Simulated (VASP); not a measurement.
# YIn3 (Pm-3m) in VASP: notebook

YIn3 is run at these levels: r2SCAN; tasks: single point.

Everything below comes from runs of VASP 6.6.1. Logs are shortened: lines on timing, memory, paths and dates and some standing lists are left out, and cuts for length are marked.

## Step 1: The cell of the first run

It takes space group Pm-3m (No. 221, cubic). The conventional cell has a = 4.620 Å, b = 4.620 Å, c = 4.620 Å, α = 90.00°, β = 90.00°, γ = 90.00°. Y (site symmetry m-3m) has 12 In at 3.27 Å within 4.3 Å. Within 4.3 Å of In (site symmetry 4/mmm) lie 4 Y at 3.27 Å and 8 In at 3.27 Å.

## Step 2: Single point, r2SCAN

File POSCAR:

```
YIn3
1.0
    4.6197952017      0.0000000000      0.0000000000
    0.0000000000      4.6197952017      0.0000000000
    0.0000000000      0.0000000000      4.6197952017
Y In
1 3
Direct
    0.0000000000      0.0000000000      0.0000000000
    0.0000000000      0.5000000000      0.5000000000
    0.5000000000      0.0000000000      0.5000000000
    0.5000000000      0.5000000000      0.0000000000
```

File INCAR.step1:

```
PREC = Accurate ; ENCUT = 520
ISMEAR = -1 ; SIGMA = 0.1
LREAL = F ; LASPH = T
NELM = 100 ; NBANDS = 33
GGA = PE ; ALGO = Normal
EDIFF = 1E-4 ; LWAVE = T
LCHARG = F
```

File INCAR.step2:

```
PREC = Accurate ; ENCUT = 520
EDIFF = 1E-6 ; ISMEAR = -1
SIGMA = 0.1 ; LREAL = F
LASPH = T ; NELM = 100
ALGO = Normal ; ISIF = 2
LWAVE = F ; LCHARG = T
METAGGA = R2SCAN ; LMIXTAU = T
LELF = T ; LVHAR = T
NBANDS = 33 ; ISTART = 1
```

File KPOINTS:

```
regular mesh
0
Gamma
  7 7 7
```

Potentials or basis: VASP PAW PBE potentials, release 64 (Y_sv, In_d).

On the command line:

```bash
$ cat potpaw_PBE.64/Y_sv/POTCAR potpaw_PBE.64/In_d/POTCAR > POTCAR
$ cp INCAR.step1 INCAR
$ mpirun -np 1 vasp_std > vasp.out
$ cp INCAR.step2 INCAR
$ mpirun -np 1 vasp_std > vasp.out
```

OUTCAR:

```text
PREC = Accurate
   ENCUT = 520
   EDIFF = 1E-6
   ISMEAR = -1
   LREAL = F
   LASPH = T
   NELM = 100
   ISIF = 2
   METAGGA = R2SCAN
   ISTART = 1

 ion  position               nearest neighbor table
   1  0.000  0.000  0.000-   2 3.27   3 3.27   4 3.27   2 3.27   3 3.27   2 3.27   4 3.27   2 3.27
                             3 3.27   4 3.27   3 3.27   4 3.27
   2  0.000  0.500  0.500-   1 3.27   3 3.27   4 3.27   1 3.27   4 3.27   1 3.27   3 3.27   1 3.27
                             3 3.27   4 3.27   4 3.27   3 3.27
   3  0.500  0.000  0.500-   1 3.27   2 3.27   4 3.27   1 3.27   4 3.27   2 3.27   4 3.27   4 3.27
                             1 3.27   2 3.27   1 3.27   2 3.27
   4  0.500  0.500  0.000-   1 3.27   2 3.27   3 3.27   2 3.27   3 3.27   1 3.27   3 3.27   3 3.27
                             1 3.27   2 3.27   2 3.27   1 3.27

  LATTYP: Found a simple cubic cell.
 ALAT       =     4.6197952017

  Lattice vectors:

 A1 = (   4.6197952017,   0.0000000000,   0.0000000000)
 A2 = (   0.0000000000,   4.6197952017,   0.0000000000)
 A3 = (   0.0000000000,   0.0000000000,   4.6197952017)

Analysis of symmetry for initial positions (statically):
=====================================================================
 Subroutine PRICEL returns:
 Original cell was already a primitive cell.

 Routine SETGRP: Setting up the symmetry group for a
 simple cubic supercell.

 Subroutine GETGRP returns: Found 48 space group operations
 (whereof 48 operations were pure point group operations)
 out of a pool of 48 trial point group operations.

The static configuration has the point symmetry O_h .

Analysis of symmetry for dynamics (positions and initial velocities):
=====================================================================
 Subroutine PRICEL returns:
 Original cell was already a primitive cell.

 Routine SETGRP: Setting up the symmetry group for a
 simple cubic supercell.

 Subroutine GETGRP returns: Found 48 space group operations
 (whereof 48 operations were pure point group operations)
 out of a pool of 48 trial point group operations.

The dynamic configuration has the point symmetry O_h .

 Subroutine INISYM returns: Found 48 space group operations
 (whereof 48 operations are pure point group operations),
 and found     1 'primitive' translations

----------------------------------------------------------------------------------------

                                     Primitive cell

  volume of cell :      98.5980

  direct lattice vectors                    reciprocal lattice vectors
     4.619795202  0.000000000  0.000000000     0.216459812  0.000000000  0.000000000
     0.000000000  4.619795202  0.000000000     0.000000000  0.216459812  0.000000000
     0.000000000  0.000000000  4.619795202     0.000000000  0.000000000  0.216459812

  length of vectors
     4.619795202  4.619795202  4.619795202     0.216459812  0.216459812  0.216459812

  position of ions in fractional coordinates (direct lattice)
     0.000000000  0.000000000  0.000000000
     0.000000000  0.500000000  0.500000000
     0.500000000  0.000000000  0.500000000
     0.500000000  0.500000000  0.000000000

  ion indices of the primitive-cell ions
   primitive index   ion index
                 1           1
                 2           2
                 3           3
                 4           4

----------------------------------------------------------------------------------------

 KPOINTS: regular mesh

Automatic generation of k-mesh.
 Grid dimensions read from file:
 generate k-points for:    7    7    7

 Generating k-lattice:

  Cartesian coordinates                     Fractional coordinates (reciprocal lattice)
     0.030922830  0.000000000  0.000000000     0.142857143  0.000000000  0.000000000
     0.000000000  0.030922830  0.000000000     0.000000000  0.142857143  0.000000000
     0.000000000  0.000000000  0.030922830     0.000000000  0.000000000  0.142857143

  Length of vectors
     0.030922830  0.030922830  0.030922830

  Shift w.r.t. Gamma in fractional coordinates (k-lattice)
     0.000000000  0.000000000  0.000000000

 Subroutine IBZKPT returns following result:
 ===========================================

 Found     20 irreducible k-points:

 Following reciprocal coordinates:
            Coordinates               Weight
  0.000000  0.000000  0.000000      1.000000
  0.142857  0.000000  0.000000      6.000000
  0.285714  0.000000  0.000000      6.000000
  0.428571  0.000000  0.000000      6.000000
  0.142857  0.142857  0.000000     12.000000
  0.285714  0.142857  0.000000     24.000000
[... 12 lines left out ...]
  0.428571  0.428571  0.285714     24.000000
  0.428571  0.428571  0.428571      8.000000
   k-points           NKPTS =     20   k-points in BZ     NKDIM =     20   number of bands    NBANDS=     33
   number of dos      NEDOS =    301   number of ions     NIONS =      4
   total plane-waves  NPLWV =  46656
   dimension x,y,z NGX =    36 NGY =   36 NGZ =   36
   dimension x,y,z NGXF=    72 NGYF=   72 NGZF=   72
   ions per type =               1   3
   NGX,Y,Z   is equivalent  to a cutoff of  12.95, 12.95, 12.95 a.u.
   NGXF,Y,Z  is equivalent  to a cutoff of  25.91, 25.91, 25.91 a.u.
 SYSTEM =  unknown system
   PREC   = accura    normal or accurate (medium, high low for compatibility)
   ISTART =      1    job   : 0-new  1-cont  2-samecut
   ICHARG =      0    charge: 1-file 2-atom 10-const
   ISPIN  =      1    spin polarized calculation?
   LNONCOLLINEAR =      F non collinear calculations
   LSORBIT =      F    spin-orbit coupling
   LASPH  =      T    aspherical Exc in radial PAW
   ENCUT  =  520.0 eV  38.22 Ry    6.18 a.u.   8.59  8.59  8.59*2*pi/ulx,y,z
   NELM   =    100;   NELMIN=  2; NELMDL=  0     # of ELM steps
   EDIFF  = 0.1E-05   stopping-criterion for ELM
   LREAL  =      F    real-space projection
   EDIFFG = 0.1E-04   stopping-criterion for IOM
   NSW    =      0    number of steps for IOM
   IBRION =     -1    ionic relax: 0-MD 1-quasi-New 2-CG
   NFREE  =      0    steps in history (QN), initial steepest desc. (CG)
   ISIF   =      2    stress and relaxation
   ISYM   =      2    0-nonsym 1-usesym 2-fastsym
   POTIM  = 0.5000    time-step for ionic-motion
   TEBEG  =    0.0;   TEEND  =   0.0 temperature during run
   PSTRESS=    0.0 pullay stress
   NELECT =      50.0000    total number of electrons
   NUPDOWN=      -1.0000    fix difference up-down
   EMIN   =  10.00;   EMAX   =-10.00  energy-range for DOS
   EFERMI =   0.00;   METHOD = LEGACY
   ISMEAR =    -1;   SIGMA  =   0.10  broadening in eV -4-tet -1-fermi 0-gaus
   EFERMI_NEDOS =   21; number of points for ismear=-14 and -15
   IALGO  =     38    algorithm
   IMIX   =      4    mixing-type and parameters
     AMIX     =   0.40;   BMIX     =  1.00
     AMIX_MAG =   1.60;   BMIX_MAG =  1.00
  volume/ion in A,a.u.               =      24.65       166.34
  Fermi-wavevector in a.u.,A,eV,Ry     =   1.305496  2.467029 23.188668  1.704319
  Thomas-Fermi vector in A             =   2.436361
   LORBIT       =      0    0 simple, 1 ext, 2 COOP (PROOUT), +10 PAW based schemes
   METAGGA = R2SCAN    functional components
   LHFCALC =     F    Hartree Fock is set to
   AEXX    =    0.0000 exact exchange contribution
   IVDW    =     0    specifies the selected vdW correction
   LEPSILON=     F    determine dielectric tensor
   LRPA    =     F    only Hartree local field effects (RPA)
 non-spin polarized calculation
  energy-cutoff  :      520.00
  volume of cell :       98.60
 maximum number of plane-waves:      2677
 NGX is ok and might be reduce to    36
   NGX = 17   NGY = 17   NGZ = 17

 number of electron      49.9999953 magnetization

 Free energy of the ion-electron system (eV)
  ---------------------------------------------------
  ext. energy  EPLUGINS =         0.00000000
  ---------------------------------------------------
  free energy    TOTEN  =       -90.17374699 eV

  energy without entropy =      -90.10901879  energy(sigma->0) =      -90.14138289

 E-fermi :   7.3532     XC(G=0): -11.4221

 val. band max:        7.3036938453   @ k =   0.1429   0.1429   0.0000
 cond. band min:       7.4090486781   @ k =   0.4286   0.2857   0.0000
 fundamental gap:      0.1053548328
 Fermi energy:         7.3532330476

 k-point     1 :       0.0000    0.0000    0.0000
  band No.  band energies     occupation
      1     -37.0361      2.00000
      2     -16.4026      2.00000
      3     -16.4026      2.00000
      4     -16.4026      2.00000
      5      -8.0051      2.00000
      6      -8.0051      2.00000
[... 25 lines left out ...]
     32      11.4444      0.00000
     33      11.4444      0.00000

 k-point     2 :       0.1429    0.0000    0.0000
  band No.  band energies     occupation
      1     -37.0359      2.00000
      2     -16.4101      2.00000
      3     -16.4030      2.00000
      4     -16.4030      2.00000
      5      -7.9987      2.00000
      6      -7.9775      2.00000
[... 25 lines left out ...]
     32      12.0484      0.00000
     33      12.0484      0.00000

 k-point     3 :       0.2857    0.0000    0.0000
  band No.  band energies     occupation
      1     -37.0355      2.00000
      2     -16.4270      2.00000
      3     -16.4040      2.00000
      4     -16.4040      2.00000
      5      -7.9832      2.00000
      6      -7.9207      2.00000
[... 25 lines left out ...]
     32      12.3067      0.00000
     33      12.3067      0.00000

 k-point     4 :       0.4286    0.0000    0.0000
  band No.  band energies     occupation
      1     -37.0351      2.00000
      2     -16.4404      2.00000
      3     -16.4048      2.00000
      4     -16.4048      2.00000
      5      -7.9696      2.00000
      6      -7.8602      2.00000
[... 529 lines left out ...]
     32      12.6814      0.00000
     33      13.2263      0.00000

 k-point    19 :       0.4286    0.4286    0.2857
  band No.  band energies     occupation
      1     -37.0339      2.00000
      2     -16.4297      2.00000
      3     -16.4286      2.00000
      4     -16.4192      2.00000
      5      -7.8769      2.00000
      6      -7.8390      2.00000
[... 25 lines left out ...]
     32      12.0160      0.00000
     33      13.9957      0.00000

 k-point    20 :       0.4286    0.4286    0.4286
  band No.  band energies     occupation
      1     -37.0337      2.00000
      2     -16.4273      2.00000
      3     -16.4260      2.00000
      4     -16.4260      2.00000
      5      -7.8829      2.00000
      6      -7.8667      2.00000
[... 25 lines left out ...]
     32      11.9760      0.00000
     33      15.8281      0.00000

------------------------ aborting loop because EDIFF is reached ----------------------------------------

  FORCE on cell =-STRESS in cart. coord.  units (eV):
  Direction    XX          YY          ZZ          XY          YZ          ZX
  --------------------------------------------------------------------------------------
  -------------------------------------------------------------------------------------
  Total       -0.0108794     -0.0108794     -0.0108794      0.0000000      0.0000000      0.0000000
  in kB       -0.1767862     -0.1767862     -0.1767862      0.0000000      0.0000000      0.0000000
  external PRESSURE =      -0.1767862 kB  Pullay stress =       0.0000000 kB

 VOLUME and BASIS-vectors are now :
 -----------------------------------------------------------------------------
  energy-cutoff  :      520.00
  volume of cell :       98.60
      direct lattice vectors                 reciprocal lattice vectors
     4.619795202  0.000000000  0.000000000     0.216459812  0.000000000  0.000000000
     0.000000000  4.619795202  0.000000000     0.000000000  0.216459812  0.000000000
     0.000000000  0.000000000  4.619795202     0.000000000  0.000000000  0.216459812

 POSITION                                       TOTAL-FORCE (eV/Angst)
 -----------------------------------------------------------------------------------
      0.00000      0.00000      0.00000         0.000000      0.000000      0.000000
      0.00000      2.30990      2.30990         0.000000      0.000000      0.000000
      2.30990      0.00000      2.30990         0.000000      0.000000      0.000000
      2.30990      2.30990      0.00000         0.000000      0.000000      0.000000
 -----------------------------------------------------------------------------------
    total drift:                                0.000000      0.000000      0.000000

  FREE ENERGIE OF THE ION-ELECTRON SYSTEM (eV)
  ---------------------------------------------------
  free  energy   TOTEN  =       -90.1737469898 eV

  energy  without entropy=      -90.1090187937  energy(sigma->0) =      -90.14138289
```

Wall time 3.3 min (1 thread of Intel Xeon Platinum 8488C (Sapphire Rapids), shared host); peak memory 0.25 GiB.

What came out:

| Property | Result |
| --- | --- |
| Free energy | -90.1737 eV |
| Pressure | 0.0 GPa |
| Band gap on the k mesh | zero (bands 25 and 26 overlap by 2.76 eV) |

Caveat: the PAW data sets were made with another functional, which shifts forces and pressure a little; spin-orbit coupling is left out, which moves the levels of the heavy elements.

## Step 3: Single point, r2SCAN

File POSCAR:

```
YIn3
1.0
    4.6197952000      0.0000000000      0.0000000000
    0.0000000000      4.6197952000      0.0000000000
    0.0000000000      0.0000000000      4.6197952000
Y In
1 3
Direct
    0.0000000000      0.0000000000      0.0000000000
    0.0000000000      0.5000000000      0.5000000000
    0.5000000000      0.0000000000      0.5000000000
    0.5000000000      0.5000000000      0.0000000000
```

File INCAR.step1:

```
SYSTEM = YIn3
  ALGO = Normal
  EDIFF = 1E-4
  ENCUT = 520
  GGA = PE
  ISMEAR = -1
  LASPH = .True.
  LCHARG = .False.
  LREAL = .False.
  LWAVE = .True.
  NBANDS = 33
  NELM = 60
  PREC = Accurate
  SIGMA = 0.1
```

File INCAR.step2:

```
SYSTEM = YIn3
  ALGO = Normal
  EDIFF = 1E-7
  ENCUT = 520
  ISIF = 2
  ISMEAR = -1
  ISTART = 1
  LASPH = .True.
  LCHARG = .False.
  LMIXTAU = .True.
  LREAL = .False.
  LWAVE = .False.
  METAGGA = R2SCAN
  NBANDS = 33
  NELM = 60
  PREC = Accurate
  SIGMA = 0.1
```

File KPOINTS:

```
k-points
0
Gamma
  7 7 7
  0 0 0
```

Potentials or basis: VASP PAW PBE potentials, release 64 (Y_sv, In_d).

On the command line:

```bash
$ cat potpaw_PBE.64/Y_sv/POTCAR potpaw_PBE.64/In_d/POTCAR > POTCAR
$ cp INCAR.step1 INCAR
$ mpirun -np 1 vasp_std > vasp.out
$ cp INCAR.step2 INCAR
$ mpirun -np 1 vasp_std > vasp.out
```

It took 4.6 min on 1 thread of Intel Xeon Platinum 8488C (Sapphire Rapids), shared host; peak memory 0.25 GiB.

Results (log left out):

```
Free energy            : -90.1737 eV
Pressure               : 0.0 GPa
Band gap on the k mesh : zero (bands 25 and 26 overlap by 2.76 eV)
```

Levels at points of the mesh, in eV from the Fermi level:
```csv
k point,band 22,band 23,band 24,band 25,band 26,band 27,band 28,band 29
"(0.00, 0.00, 0.00)",-2.89,-1.76,-1.76,-1.76,2.23,2.23,2.23,3.11
```

Caveat: the PAW data sets were made with another functional, which shifts forces and pressure a little; spin-orbit coupling is left out, which moves the levels of the heavy elements.
